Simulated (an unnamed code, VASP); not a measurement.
**Cross-check of RbCl between VASP and the unnamed code**

Wanted: the spread between two codes on one cell, functional and k mesh.

Calculated with the unnamed code; plane waves, with VASP 6.6.1 beside it; single point at PBE.

The database entry behind the starting cell differs from later determinations by our own check (about 0.5 % short), so it need not match the best structure at ambient conditions.

## Step 1: The structure

The structure is cubic, space group Fm-3m (No. 225). The conventional cell has a = 6.548 Å, b = 6.548 Å, c = 6.548 Å, α = 90.00°, β = 90.00°, γ = 90.00°. Rb has 6 Cl at 3.27 Å nearest. Cl has 6 Rb at 3.27 Å nearest. Farther neighbours and most contacts between anions are not listed.

## Step 2: VASP: single point, PBE

A single point gives forces, pressure and levels at one fixed geometry, so differences don't come from the geometry; what else differs is listed under the comparison.

Lines of VASP's logs that name or quote its potential files are left out.

File INCAR:

```
SYSTEM = RbCl
PREC = Accurate
ENCUT = 400
EDIFF = 1E-07
NELM = 100
ISMEAR = 0
SIGMA = 0.01
LREAL = .FALSE.
ALGO = Normal
GGA = PE
NBANDS = 14
LORBIT = 11
LWAVE = .FALSE.
LCHARG = .FALSE.
KPAR = 4
```

File POSCAR:

```
RbCl
1.0
    0.0000000000      3.2740000000      3.2740000000
    3.2740000000      0.0000000000      3.2740000000
    3.2740000000      3.2740000000      0.0000000000
Rb Cl
1 1
Direct
    0.0000000000      0.0000000000      0.0000000000
    0.5000000000      0.5000000000      0.5000000000
```

File KPOINTS:

```
Automatic mesh
0
Gamma
5 5 5
0 0 0
```

PAW data sets: Rb_sv and Cl (PBE family, release 64).

Command:

```console
$ mpirun -np 4 vasp_std
```

Numbers of over 12 decimals in the logs are rounded to 6 here.

What it wrote:

```text
[banner, memory and clock lines left out]
running    4 mpi-ranks, on    1 nodes
 distrk:  each k-point on    1 cores,    4 groups
 distr:  one band on    1 cores,    1 groups

 POSCAR found type information on POSCAR RbCl
 POSCAR found :  2 types and       2 ions
 LDA part: xc-table for (Slater+PW92), standard interpolation
 POSCAR, INCAR and KPOINTS ok, starting setup
 FFT: planning ... GRIDC
 FFT: planning ... GRID_SOFT
 FFT: planning ... GRID
 WAVECAR not read
 entering main loop
       N       E                     dE             d eps       ncg     rms          rms(c)
DAV:   1     0.771941786033E+02    0.77194E+02   -0.61257E+03   280   0.817E+02
DAV:   2    -0.240923925873E+01   -0.79603E+02   -0.75313E+02   440   0.171E+02
DAV:   3    -0.689056408353E+01   -0.44813E+01   -0.44658E+01   358   0.410E+01
DAV:   4    -0.701493850766E+01   -0.12437E+00   -0.12435E+00   426   0.629E+00
DAV:   5    -0.701566562102E+01   -0.72711E-03   -0.72711E-03   364   0.466E-01    0.319E+00
DAV:   6    -0.666359007205E+01    0.35208E+00   -0.52638E-01   334   0.371E+00    0.246E+00
DAV:   7    -0.664232980494E+01    0.21260E-01   -0.12732E-01   352   0.195E+00    0.144E+00
DAV:   8    -0.665625110800E+01   -0.13921E-01   -0.17104E-02   352   0.831E-01    0.159E-01
DAV:   9    -0.665756992610E+01   -0.13188E-02   -0.16393E-03   364   0.227E-01    0.102E-01
DAV:  10    -0.665808793831E+01   -0.51801E-03   -0.43843E-04   304   0.140E-01    0.130E-02
DAV:  11    -0.665810678293E+01   -0.18845E-04   -0.24824E-05   348   0.335E-02    0.887E-03
DAV:  12    -0.665811299142E+01   -0.62085E-05   -0.13728E-05   304   0.231E-02    0.399E-03
DAV:  13    -0.665811285481E+01    0.13661E-06   -0.26494E-07   370   0.355E-03    0.176E-03
DAV:  14    -0.665811285766E+01   -0.28431E-08   -0.19695E-07   296   0.285E-03
   1 F= -.66581129E+01 E0= -.66581129E+01  d E =-.703360E-12
```

OUTCAR, selected parts (step 2):

```text
ion  position               nearest neighbor table
   1  0.000  0.000  0.000-   2 3.27   2 3.27   2 3.27   2 3.27   2 3.27   2 3.27
   2  0.500  0.500  0.500-   1 3.27   1 3.27   1 3.27   1 3.27   1 3.27   1 3.27

  LATTYP: Found a face centered cubic cell.
 ALAT       =     6.5480000000

 Subroutine GETGRP returns: Found 48 space group operations
 (whereof 48 operations were pure point group operations)

The static configuration has the point symmetry O_h .

 Found     10 irreducible k-points:

   k-points           NKPTS =     10   k-points in BZ     NKDIM =     10   number of bands    NBANDS=     14

   dimension x,y,z NGX =    30 NGY =   30 NGZ =   30
   dimension x,y,z NGXF=    60 NGYF=   60 NGZF=   60

   ENCUT  =  400.0 eV  29.40 Ry    5.42 a.u.   7.55  7.55  7.55*2*pi/ulx,y,z

   NELECT =      16.0000    total number of electrons

 k-points in reciprocal lattice and weights: Automatic mesh
   0.00000000  0.00000000  0.00000000       0.008
   0.20000000  0.00000000  0.00000000       0.064
   0.40000000  0.00000000  0.00000000       0.064
   0.20000000  0.20000000  0.00000000       0.048
   0.40000000  0.20000000  0.00000000       0.192
  -0.40000000  0.20000000  0.00000000       0.192
  -0.20000000  0.20000000  0.00000000       0.096
   0.40000000  0.40000000  0.00000000       0.048
  -0.40000000  0.40000000  0.00000000       0.096
  -0.40000000  0.40000000  0.20000000       0.192

 average (electrostatic) potential at core
       1 -37.9845       2 -94.2849

 E-fermi :  -1.7759

 k-point     1 :       0.0000    0.0000    0.0000
  band No.  band energies     occupation
    ...
      4      -9.7554      2.00000
      5      -9.7554      2.00000
      6      -1.8196      2.00000
      7      -1.8196      2.00000
      8      -1.8196      2.00000
      9       3.2266      0.00000
     10       6.1836      0.00000
     11       6.1836      0.00000
     12       6.1836      0.00000
     13       7.1768      0.00000
    ...

 k-point     2 :       0.2000    0.0000    0.0000
  band No.  band energies     occupation
    ...
      4      -9.7598      2.00000
      5      -9.7448      2.00000
      6      -2.1735      2.00000
      7      -1.9474      2.00000
      8      -1.9474      2.00000
      9       4.1007      0.00000
     10       5.9844      0.00000
     11       6.6842      0.00000
     12       6.6842      0.00000
     13       7.7672      0.00000
    ...

 k-point     3 :       0.4000    0.0000    0.0000
  band No.  band energies     occupation
    ...
      4      -9.7667      2.00000
      5      -9.7281      2.00000
      6      -2.6346      2.00000
      7      -2.1403      2.00000
      8      -2.1403      2.00000
      9       5.6753      0.00000
     10       6.1184      0.00000
     11       7.9723      0.00000
     12       7.9723      0.00000
     13       9.1276      0.00000
    ...

  Total        0.5064737      0.5064737      0.5064737      0.0000000     -0.0000000      0.0000000
  in kB       11.5611621     11.5611621     11.5611621      0.0000000     -0.0000000      0.0000000
  external PRESSURE =      11.5611621 kB  Pullay stress =       0.0000000 kB

  energy-cutoff  :      400.00
  volume of cell :       70.19
      direct lattice vectors                 reciprocal lattice vectors
     0.000000000  3.274000000  3.274000000    -0.152718387  0.152718387  0.152718387
     3.274000000  0.000000000  3.274000000     0.152718387 -0.152718387  0.152718387
     3.274000000  3.274000000  0.000000000     0.152718387  0.152718387 -0.152718387

 POSITION                                       TOTAL-FORCE (eV/Angst)
 -----------------------------------------------------------------------------------
      0.00000      0.00000      0.00000         0.000000      0.000000      0.000000
      3.27400      3.27400      3.27400        -0.000000     -0.000000     -0.000000
 -----------------------------------------------------------------------------------
    total drift:                                0.000000      0.000000      0.000000

  FREE ENERGIE OF THE ION-ELECTRON SYSTEM (eV)
  ---------------------------------------------------
  free  energy   TOTEN  =        -6.6581128577 eV

  energy  without entropy=       -6.6581128577  energy(sigma->0) =       -6.65811286

 total charge
# of ion       s       p       d       tot
------------------------------------------
    1        1.940   5.358   0.024   7.321
    2        1.589   3.565   0.000   5.154
--------------------------------------------------
tot          3.529   8.923   0.024  12.475

[... 3 further parts left out ...]
```

The run ends at a pressure of 1.16 GPa.

## Step 3: unnamed code: single point, PBE

The unnamed code runs on its default PAW (the set named soft_2) files.

The same cell, functional, mesh and smearing now go to the unnamed code, which takes its cutoff from its data sets.

File input.yaml:

```yaml
crystal:
  lattice:
    - [0.0, 3.274, 3.274]
    - [3.274, 0.0, 3.274]
    - [3.274, 3.274, 0.0]
  atoms:
    - { symbol: Rb, position: [0.0, 0.0, 0.0] }
    - { symbol: Cl, position: [0.5, 0.5, 0.5] }
hamiltonian:
  xc: pbe
  pseudopotentials: { kind: paw }
kpoints:
  mp_grid: { grid: [5, 5, 5] }
scf:
  occupations: { method: gaussian, width: 0.01 }
  n_extra_bands: 4
output:
  forces: true
  stress: true
  eigenvalues: true
```

Command:

```console
$ dft run input.yaml --threads 2 --pin off --max-ram 4608MiB --backend cpu --events-out ev --progress --plain --runs-dir out
```

What it wrote:

```text
scf.n_extra_bands = 4 over 8 filled bands (N_el = 16.0): the run solves 12 bands
Engine: dft, x86_64-unknown-linux-gnu
Pseudopotentials: kind: paw
Pseudopotential: Rb, paw, valence charge 9, recommended cutoff 420 eV (normal), Rb.paw
Pseudopotential: Cl, paw, valence charge 7, recommended cutoff 420 eV (normal), Cl.paw
Functional definition: PBE
  parameter kappa = 0.804
  parameter beta = 0.066725
  exchange = pbe_x(kappa = kappa, mu = beta*pi^2/3)
  correlation = pbe_c(beta = beta)
Crystal: 2 atoms, lattice volume = 70.189 Å³
Basis set: ecut = 420 eV, 1363 PW (Γ), exchange–correlation on 64×64×64 points (8 copies of the dense FFT grid, shifted against one another)
Bands: 12, of which v1, the nominal top of the filled ones, is band 8 counted from 1 (7 counted from 0)
Symmetry: 48 space group operations
Space group: Fm-3m (ITA 225), of the structure as read, at distance tolerance 4.1e-5 Å
k-points: 10 of 125
Non-local potential: Rb, projectors of the file, l = 0: 3, l = 1: 2, l = 2: 2
Non-local potential: Cl, projectors of the file, l = 0: 2, l = 1: 2, l = 2: 2
PAW form: soft (Blöchl's): semilocal exchange-correlation on the pseudo side does not see the compensation charge
PAW one-centre angular grid: Rb, 110 points (default); XC on 64 Gauss nodes
PAW one-centre angular grid: Cl, 110 points (default); XC on 64 Gauss nodes
Initial density: superposition of atomic densities (neutral atoms: chi_scale 0, normalization atom), corrected by the library's trained network
Initial wavefunctions: pseudopotential atomic-orbital guess
Functional: x = pbe(κ = 0.804, μ = 0.219515), c = pbe(β = 0.066725)
SCF iter   1: F=—  HF=-4350.748169 eV  |F-HF|=—  |Δ(HF+E_count)|=         —  Δρ=2.36e-4  dr2=5.42e-5  ethr=1.77e-3  ⟨swp⟩=7.9  Hψ=866  notcnv=0
preconditioner: auto → none  [insulator: Δε(μ)=5.044 eV  Ē_g=13.824 eV  σ=0.010 eV  W_gap=1.00  n_scr=14 (ndim 8)  ℏωp=16.6 eV  f_vac=0.096  D(μ)=0.00/eV (n_scr^D=0)  ε∞_Penn≈2.4]
SCF iter   2: F=—  HF=-4350.748406 eV  |F-HF|=—  |Δ(HF+E_count)|=   2.37e-4  Δρ=9.71e-5  dr2=4.77e-6  ethr=3.39e-7  ⟨swp⟩=3.3  Hψ=398  notcnv=0
SCF iter   3: F=—  HF=-4350.748417 eV  |F-HF|=—  |Δ(HF+E_count)|=   1.10e-5  Δρ=3.24e-5  dr2=3.64e-7  ethr=2.98e-8  ⟨swp⟩=2.0  Hψ=210  notcnv=0
iter 4 did not close the SCF: its close was put off for the readings that it lacked (scf_convergence_deferred on its scf_iter line)
SCF iter   4: F=-4350.748419 eV  HF=-4350.748419 eV  |F-HF|=1.78e-8  |Δ(HF+E_count)|=   1.78e-6  Δρ=6.72e-6  dr2=5.11e-8  ethr=2.27e-9  ⟨swp⟩=2.0  Hψ=190  notcnv=0
iter 5 did not close the SCF: its close was put off for the readings that it lacked (scf_convergence_deferred on its scf_iter line)
SCF iter   5: F=-4350.748419 eV  HF=-4350.748419 eV  |F-HF|=3.69e-10  |Δ(HF+E_count)|=   3.82e-8  Δρ=1.62e-6  dr2=1.93e-9  ethr=3.19e-10  ⟨swp⟩=2.0  Hψ=190  notcnv=0
SCF iter   6: F=-4350.748419 eV  HF=-4350.748419 eV  |F-HF|=3.05e-10  |Δ(HF+E_count)|=   1.11e-9  Δρ=3.97e-7  dr2=4.24e-11  ethr=1.20e-11  ⟨swp⟩=1.7  Hψ=336  notcnv=0
SCF 1 converged in 6 iterations: F = -4350.748419 eV  dr2 = 4.24e-11
  greatest PAW one-centre occupation: 0.973 electrons in one spin orbital (limit 2), on the Rb atom at site 0 (counted from 0), in its partial waves of l = 0
SCF converged after 6 iterations
Free energy (F): -4350.748419 eV
Harris-Foulkes:  -4350.748419 eV  (|F-HF|=3.05e-10)
Internal energy: -4350.748419 eV  (E = F + TS)
E sigma→0 (E₀):  -4350.748419 eV
Fermi energy:    3.628244 eV
--- Per-component energies (eV) ---
  E_band       = -104.104369
  E_kinetic    = 355.262217
  E_local      = -803.388889  (includes V_loc(G=0)·N_el)
  E_nonlocal   = 201.649834
  E_hartree    = 218.439246
  E_xc         = -239.022322
  E_vxc        = -260.610811  (∫ρ·V_xc dr)
  E_paw        = -3277.349776  (= ΣΔE_a)
  E_vpaw       = -33.895264  (= ΣTr[D̂ρ^β])
  E_aug_tail   = 0.000089  (compensation charges beyond the density's cutoff)
  E_ewald      = -806.338818
  E_smearing   = -0.000000  (= −TS)
  E_closure    = 0.000000  (closes the sum)
  Σ components = -4350.748419   (vs F -4350.748419, Δ=0.00e0)
--- Forces (eV/Å), atoms counted from 1 ---
  atom   1  Rb    -0.00000000    -0.00000000    -0.00000000
  atom   2  Cl     0.00000000    -0.00000000     0.00000000
  max |Σ_I F_I| component: 6.28e-30 eV/Å
--- Stress (GPa, compression-positive) ---
        1.150534       0.000000       0.000000
        0.000000       1.150534      -0.000000
        0.000000       0.000000       1.150534
  P = ⅓ Tr σ = 1.1505 GPa (11.505 kbar)
--- Band table (eV; the first three rows and the last of 10) ---
  k-point 0: bands = [... 4 lower, -6.8293, 1.1031, 1.1031, 1.1031, 6.1533, 9.0976, 9.0976, 9.0976]
  k-point 1: bands = [... 4 lower, -6.8187, 0.7506, 0.9762, 0.9762, 7.0274, 8.8991, 9.5956, 9.5956]
  k-point 2: bands = [... 4 lower, -6.8020, 0.2910, 0.7846, 0.7846, 8.5977, 9.0395, 10.8862, 10.8862]
  k-point 9: bands = [... 4 lower, -6.8250, 0.5989, 0.8089, 0.9094, 8.3821, 9.1076, 10.3896, 11.2185]
```

The job ended after 0.46 s (2 threads of AMD EPYC 7B13 (Zen 3), shared host; peak memory 0.35 GiB; 0.74 s of CPU time).

In the SCF lines HF is the Harris–Foulkes energy and dr2 the Hartree energy of the density residual, in eV; the loop may stop once dr2 is under the threshold and the program's other checks hold. Hψ counts applications of the Hamiltonian.

The run ends at a pressure of 1.15 GPa.

## Step 4: Differences

Known differences besides the PAW data sets themselves: the cutoff is 420 eV in the unnamed code and 400 eV in VASP; VASP leaves aspherical gradient terms in its spheres out (LASPH is not set), the unnamed code keeps them. Total energies have different zeros and are not compared.

The two programs side by side:

```
              quantity  unnamed  VASP  difference
        pressure (GPa)    1.15   1.16       -0.01
gap on the k mesh (eV)   5.050  5.046      +0.004
```

## Step 5: Outcome

```yaml
difference_in_gap_on_the_k_mesh_single_point_pbe: 0.0040 eV
```

In words: The difference in gap on the k mesh is 0.0040 eV (single point, PBE), within the 0.08 eV picked in this series as the mark of a large difference. How closely two codes agree says nothing of how well the functional describes the real material.

[Lines on the potential files, build, host, timing and source positions are cut from VASP's logs without a mark.]

[Logs are printed without paths, hosts, clocks, repeated set-up lines and the standing remarks that a program may print on its own settings, such as how far it seeks lower states.]

[Hosts, paths, dates, database ids (printed as entryN), source tags and the programs' standing remarks are cut or masked in the printed files.]
